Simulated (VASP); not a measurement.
## LaRu2: the relaxed cell at several levels

How close do the usual functionals, with and without dispersion, come to the cell of LaRu2? The levels: PBEsol, LDA, PBE, r2SCAN and PBEsol + D3(BJ). The start is a cell from a database of measured crystal structures.

Method: PBEsol; plane waves and PAW (La, Ru_pv), in the first sound run; inputs show where later runs differ, in VASP 6.6.1.

Report form: the programs' logs are mostly left out.

## 1. Starting point

Before any relaxation, the start is as follows. Symmetry: Fd-3m, No. 227, cubic system. Conventional cell: a = 7.710 Å, b = 7.710 Å, c = 7.710 Å, α = 90.00°, β = 90.00°, γ = 90.00°. Nearest to La lie 12 Ru at 3.20 Å and 4 La at 3.34 Å. Nearest to Ru lie 6 Ru at 2.73 Å and 6 La at 3.20 Å. Farther neighbours are not listed.

## 2. Relaxation with PBEsol

Properties are meant for the cell that this level of theory prefers, so cell and atoms are relaxed first (ISIF = 3) until forces and stress are small; EDIFFG sets the threshold. PBEsol restores the gradient expansion of exchange and is tuned for the cells of solids.

File INCAR:

```
SYSTEM = LaRu2
PREC = Accurate
ENCUT = 520
EDIFF = 1E-06
NELM = 100
ISMEAR = -1
SIGMA = 0.05
LREAL = .FALSE.
ALGO = Normal
GGA = PS
NBANDS = 48
LASPH = .TRUE.
LORBIT = 11
LWAVE = .FALSE.
LCHARG = .FALSE.
KPAR = 2
IBRION = 2
NSW = 60
ISIF = 3
EDIFFG = -0.01
```

File POSCAR:

```
LaRu2
1.0
    0.0000000000      3.8550000000      3.8550000000
    3.8550000000      0.0000000000      3.8550000000
    3.8550000000      3.8550000000      0.0000000000
La Ru
2 4
Direct
    0.0000000000      0.0000000000      0.0000000000
    0.2500000000      0.2500000000      0.2500000000
    0.6250000000      0.6250000000      0.6250000000
    0.1250000000      0.6250000000      0.6250000000
    0.6250000000      0.6250000000      0.1250000000
    0.6250000000      0.1250000000      0.6250000000
```

File KPOINTS:

```
Automatic mesh
0
Gamma
5 5 5
0 0 0
```

Potentials, in the order of the species: La and Ru_pv (PBE family, release 64).

Run with:

```bash
mpirun -np 2 vasp_std
```

It took 1.7 min on 2 MPI ranks of Intel Xeon 6975P-C (Granite Rapids), shared host; peak memory 0.57 GiB.

The k-mesh is coarse for a metal. The PAW data sets were made with PBE, which is usual practice but a small mismatch for other functionals. The run keeps the 48 symmetry operations of its start, so it cannot find a distortion of lower symmetry.

Relaxation path:

```tsv
step	energy less that of the first step (eV)	largest force (eV/Å)	pressure (GPa)	volume (Å³)
1	0.0000	0.0000	-6.45	114.58
2	0.1761	0.0000	13.00	102.30
3	-0.1036	0.0000	-0.16	109.73
4	-0.1036	0.0000	0.01	109.63
```

```tsv
conventional cell, symmetrised	before	after	change
a (Å)	7.710	7.597	-1.5 %
b (Å)	7.710	7.597	-1.5 %
c (Å)	7.710	7.597	-1.5 %
volume (Å³/atom)	19.10	18.27	-4.3 %
```

The relaxed structure:

```xyz
6
Lattice="0.0000 3.7987 3.7987 3.7987 0.0000 3.7987 3.7987 3.7987 0.0000" Properties=species:S:1:pos:R:3 pbc="T T T"
La    0.0000    0.0000    0.0000
La    1.8994    1.8994    1.8994
Ru    4.7484    4.7484    4.7484
Ru    4.7484    2.8490    2.8490
Ru    2.8490    2.8490    4.7484
Ru    2.8490    4.7484    2.8490
```

Numbers from this step:

```yaml
electrons: 78
bands: 48
irreducible_k_points: 10
symmetry_operations: 48
free_energy_toten: -51.8222 eV
energy_at_zero_smearing: -51.7900 eV
fermi_energy: 11.21 eV
pressure: 0.005595 GPa
metallic: yes
scf_cycles_over_all_ionic_steps: 49
```

It ends with forces that vanish by symmetry and a pressure of 0.01 GPa. The volume lies -4.3 % from that of the database's start, which holds the thermal and zero-point expansion of its experiment. The conventional cell has a = 7.597 Å.

## 3. Relaxation with LDA

This step: LDA; plane waves and PAW (La, Ru_pv) (VASP 6.6.1).

LDA, the lowest rung, knows the local density alone.

INCAR: that of step 2 with these lines changed.

```diff
@@ -9,3 +9,3 @@
 ALGO = Normal
-GGA = PS
+GGA = CA
 NBANDS = 48
```

POSCAR is that of step 2.

KPOINTS is that of step 2.

Run with:

```bash
mpirun -np 2 vasp_std
```

Wall time 87 s (2 MPI ranks); peak memory 0.48 GiB.

The PAW data sets were made with PBE, though LDA sets exist; this is a small mismatch.

Relaxation path:

```tsv
step	energy less that of the first step (eV)	largest force (eV/Å)	pressure (GPa)	volume (Å³)
1	0.0000	0.0000	-9.58	114.58
2	0.4776	0.0000	22.93	96.67
3	-0.2251	0.0000	-0.36	107.68
4	-0.2254	0.0000	-0.05	107.49
```

```tsv
conventional cell, symmetrised	before	after	change
a (Å)	7.710	7.548	-2.1 %
b (Å)	7.710	7.548	-2.1 %
c (Å)	7.710	7.548	-2.1 %
volume (Å³/atom)	19.10	17.91	-6.2 %
```

Final coordinates:

```
La Ru
1.0
     0.00000    3.77375    3.77375
     3.77375    0.00000    3.77375
     3.77375    3.77375    0.00000
La Ru
2 4
Cartesian
  0.0000 0.0000 0.0000
  1.8869 1.8869 1.8869
  4.7172 4.7172 4.7172
  4.7172 2.8303 2.8303
  2.8303 2.8303 4.7172
  2.8303 4.7172 2.8303
```

Numbers from this step:

* free energy (TOTEN): -54.5810 eV
* energy at zero smearing: -54.5493 eV
* Fermi energy: 11.38 eV
* pressure: -0.04573 GPa

It ends at 17.91 Å³/atom, -6.2 % from the start, with -0.05 GPa left. The conventional cell has a = 7.548 Å.

## 4. Relaxation with PBE

This step: PBE; plane waves and PAW (La, Ru_pv) (VASP 6.6.1).

PBE, the usual starting point, adds the gradient of the density.

INCAR: that of step 3 with these lines changed.

```diff
@@ -9,3 +9,3 @@
 ALGO = Normal
-GGA = CA
+GGA = PE
 NBANDS = 48
```

POSCAR is that of step 3.

KPOINTS is that of step 3.

Run with:

```bash
mpirun -np 2 vasp_std
```

Wall time 60 s (2 MPI ranks); peak memory 0.57 GiB.

Little changed from the start: no atom moved by 0.005 Å and no cell edge by 0.1 %.

It ends at 19.09 Å³/atom, under 0.05 % from the start, with 0.00 GPa left. The conventional cell has a = 7.709 Å.

## 5. Relaxation with r2SCAN

This step: r2SCAN; plane waves and PAW (La, Ru_pv) (VASP 6.6.1).

r2SCAN adds the kinetic-energy density, costs more than a GGA and is run with LASPH.

INCAR: that of step 4 with these lines changed.

```diff
@@ -9,5 +9,5 @@
 ALGO = Normal
-GGA = PE
+METAGGA = R2SCAN
+LASPH = .TRUE.
 NBANDS = 48
-LASPH = .TRUE.
 LORBIT = 11
```

POSCAR is that of step 4.

KPOINTS is that of step 4.

Run with:

```bash
mpirun -np 2 vasp_std
```

The job ended after 3.9 min (2 MPI ranks; peak memory 0.6 GiB).

The steps of the relaxation:

```tsv
step	energy less that of the first step (eV)	largest force (eV/Å)	pressure (GPa)	volume (Å³)
1	0.0000	0.0000	-1.92	114.58
2	0.0134	0.0000	3.23	110.83
3	-0.0091	0.0000	-0.02	113.10
```

```tsv
conventional cell, symmetrised	before	after	change
a (Å)	7.710	7.677	-0.4 %
b (Å)	7.710	7.677	-0.4 %
c (Å)	7.710	7.677	-0.4 %
volume (Å³/atom)	19.10	18.85	-1.3 %
```

Final coordinates:

```xyz
6
Lattice="0.0000 3.8384 3.8384 3.8384 0.0000 3.8384 3.8384 3.8384 0.0000" Properties=species:S:1:pos:R:3 pbc="T T T"
La    0.0000    0.0000    0.0000
La    1.9192    1.9192    1.9192
Ru    4.7980    4.7980    4.7980
Ru    4.7980    2.8788    2.8788
Ru    2.8788    2.8788    4.7980
Ru    2.8788    4.7980    2.8788
```

It ends at 18.85 Å³/atom, -1.3 % from the start, with -0.02 GPa left. The conventional cell has a = 7.677 Å.

## 6. Relaxation with PBEsol + D3(BJ)

This step: PBEsol with D3(BJ); plane waves and PAW (La, Ru_pv) (VASP 6.6.1).

A dispersion term adds the long-range attraction that semilocal functionals lack. D3 with Becke-Johnson damping keeps a finite attraction at short range.

INCAR: that of step 5 with these lines changed.

```diff
@@ -9,5 +9,6 @@
 ALGO = Normal
-METAGGA = R2SCAN
+GGA = PS
+IVDW = 12
+NBANDS = 48
 LASPH = .TRUE.
-NBANDS = 48
 LORBIT = 11
```

POSCAR is that of step 5.

KPOINTS is that of step 5.

Run with:

```bash
mpirun -np 2 vasp_std
```

Wall time 2 min (2 MPI ranks); peak memory 0.61 GiB.

Dispersion corrections of this kind ignore metallic screening and tend to overbind metals.

It ends at 17.68 Å³/atom, -7.4 % from the start, with -0.08 GPa left. The conventional cell has a = 7.515 Å. Against plain PBEsol, the dispersion term moves a by -1.1 %.

## 7. The cells as a table

This step: relaxed cells at several levels; plane waves and PAW (VASP 6.6.1).

Derived from the runs above.

Lengths are those of the conventional cell; cost is the wall time of each run, as given at its step, times its ranks, without the set-up around it. Results by level, by row:

```tsv
level	volume (Å³/atom)	change from the start (%)	a (Å)	cost (core minutes)
PBEsol	18.27	-4.3	7.597	3.33
LDA	17.91	-6.2	7.548	2.9
PBE	19.09	0	7.709	2
r2SCAN	18.85	-1.3	7.677	7.8
PBEsol + D3(BJ)	17.68	-7.4	7.515	3.93
```

## 8. What came out

```
volume, PBEsol          : 18.27 Å³/atom
volume, LDA             : 17.91 Å³/atom
volume, PBE             : 19.09 Å³/atom
volume, r2SCAN          : 18.85 Å³/atom
volume, PBEsol + D3(BJ) : 17.68 Å³/atom
```

What this shows: For LaRu2 the levels give volumes between 17.68 Å³/atom (PBEsol + D3(BJ)) and 19.09 Å³/atom (PBE), a spread of 8.0 %, while the cost of the finished runs spans a factor of 3.9. Against the volume of the start, a cell from experiment, PBE comes nearest (under 0.05 %) and PBEsol + D3(BJ) lies farthest (-7.4 %); thermal expansion is in that cell alone. Within 2 % of it: PBE and r2SCAN. The costs hold the number of ionic steps as well as the price of the functional. Adding D3(BJ) to PBEsol changes the volume by -3.2 % (a by -1.1 %). Pairwise corrections of the D and TS kind ignore the screening in a metal, so they may overbind here. Within 0.02 Å all end in space group Fd-3m; the runs can't lower the symmetry of the start. The k-sampling is coarse for a metal, so the Fermi level, pressures and the shape of the cell carry errors. Each is a single relaxation on the plane waves of the start cell, so larger changes of volume carry a basis-set error that was not tested here. Zero-point and thermal expansion are not included.

[Lines on the potential files, build, host, timing and source positions are cut from VASP's logs without a mark.]

[Logs are printed without paths, hosts, clocks, repeated set-up lines and the standing remarks that a program may print on its own settings, such as how far it seeks lower states.]

[Hosts, paths, dates, database ids (printed as entryN), source tags and the programs' standing remarks are cut or masked in the printed files.]

[A measured line is paired with the nearest computed mode of its activity, which favours agreement.]

[In band tables of VASP the shares of atoms and orbitals are scaled to a sum of 1 inside the atoms' spheres.]
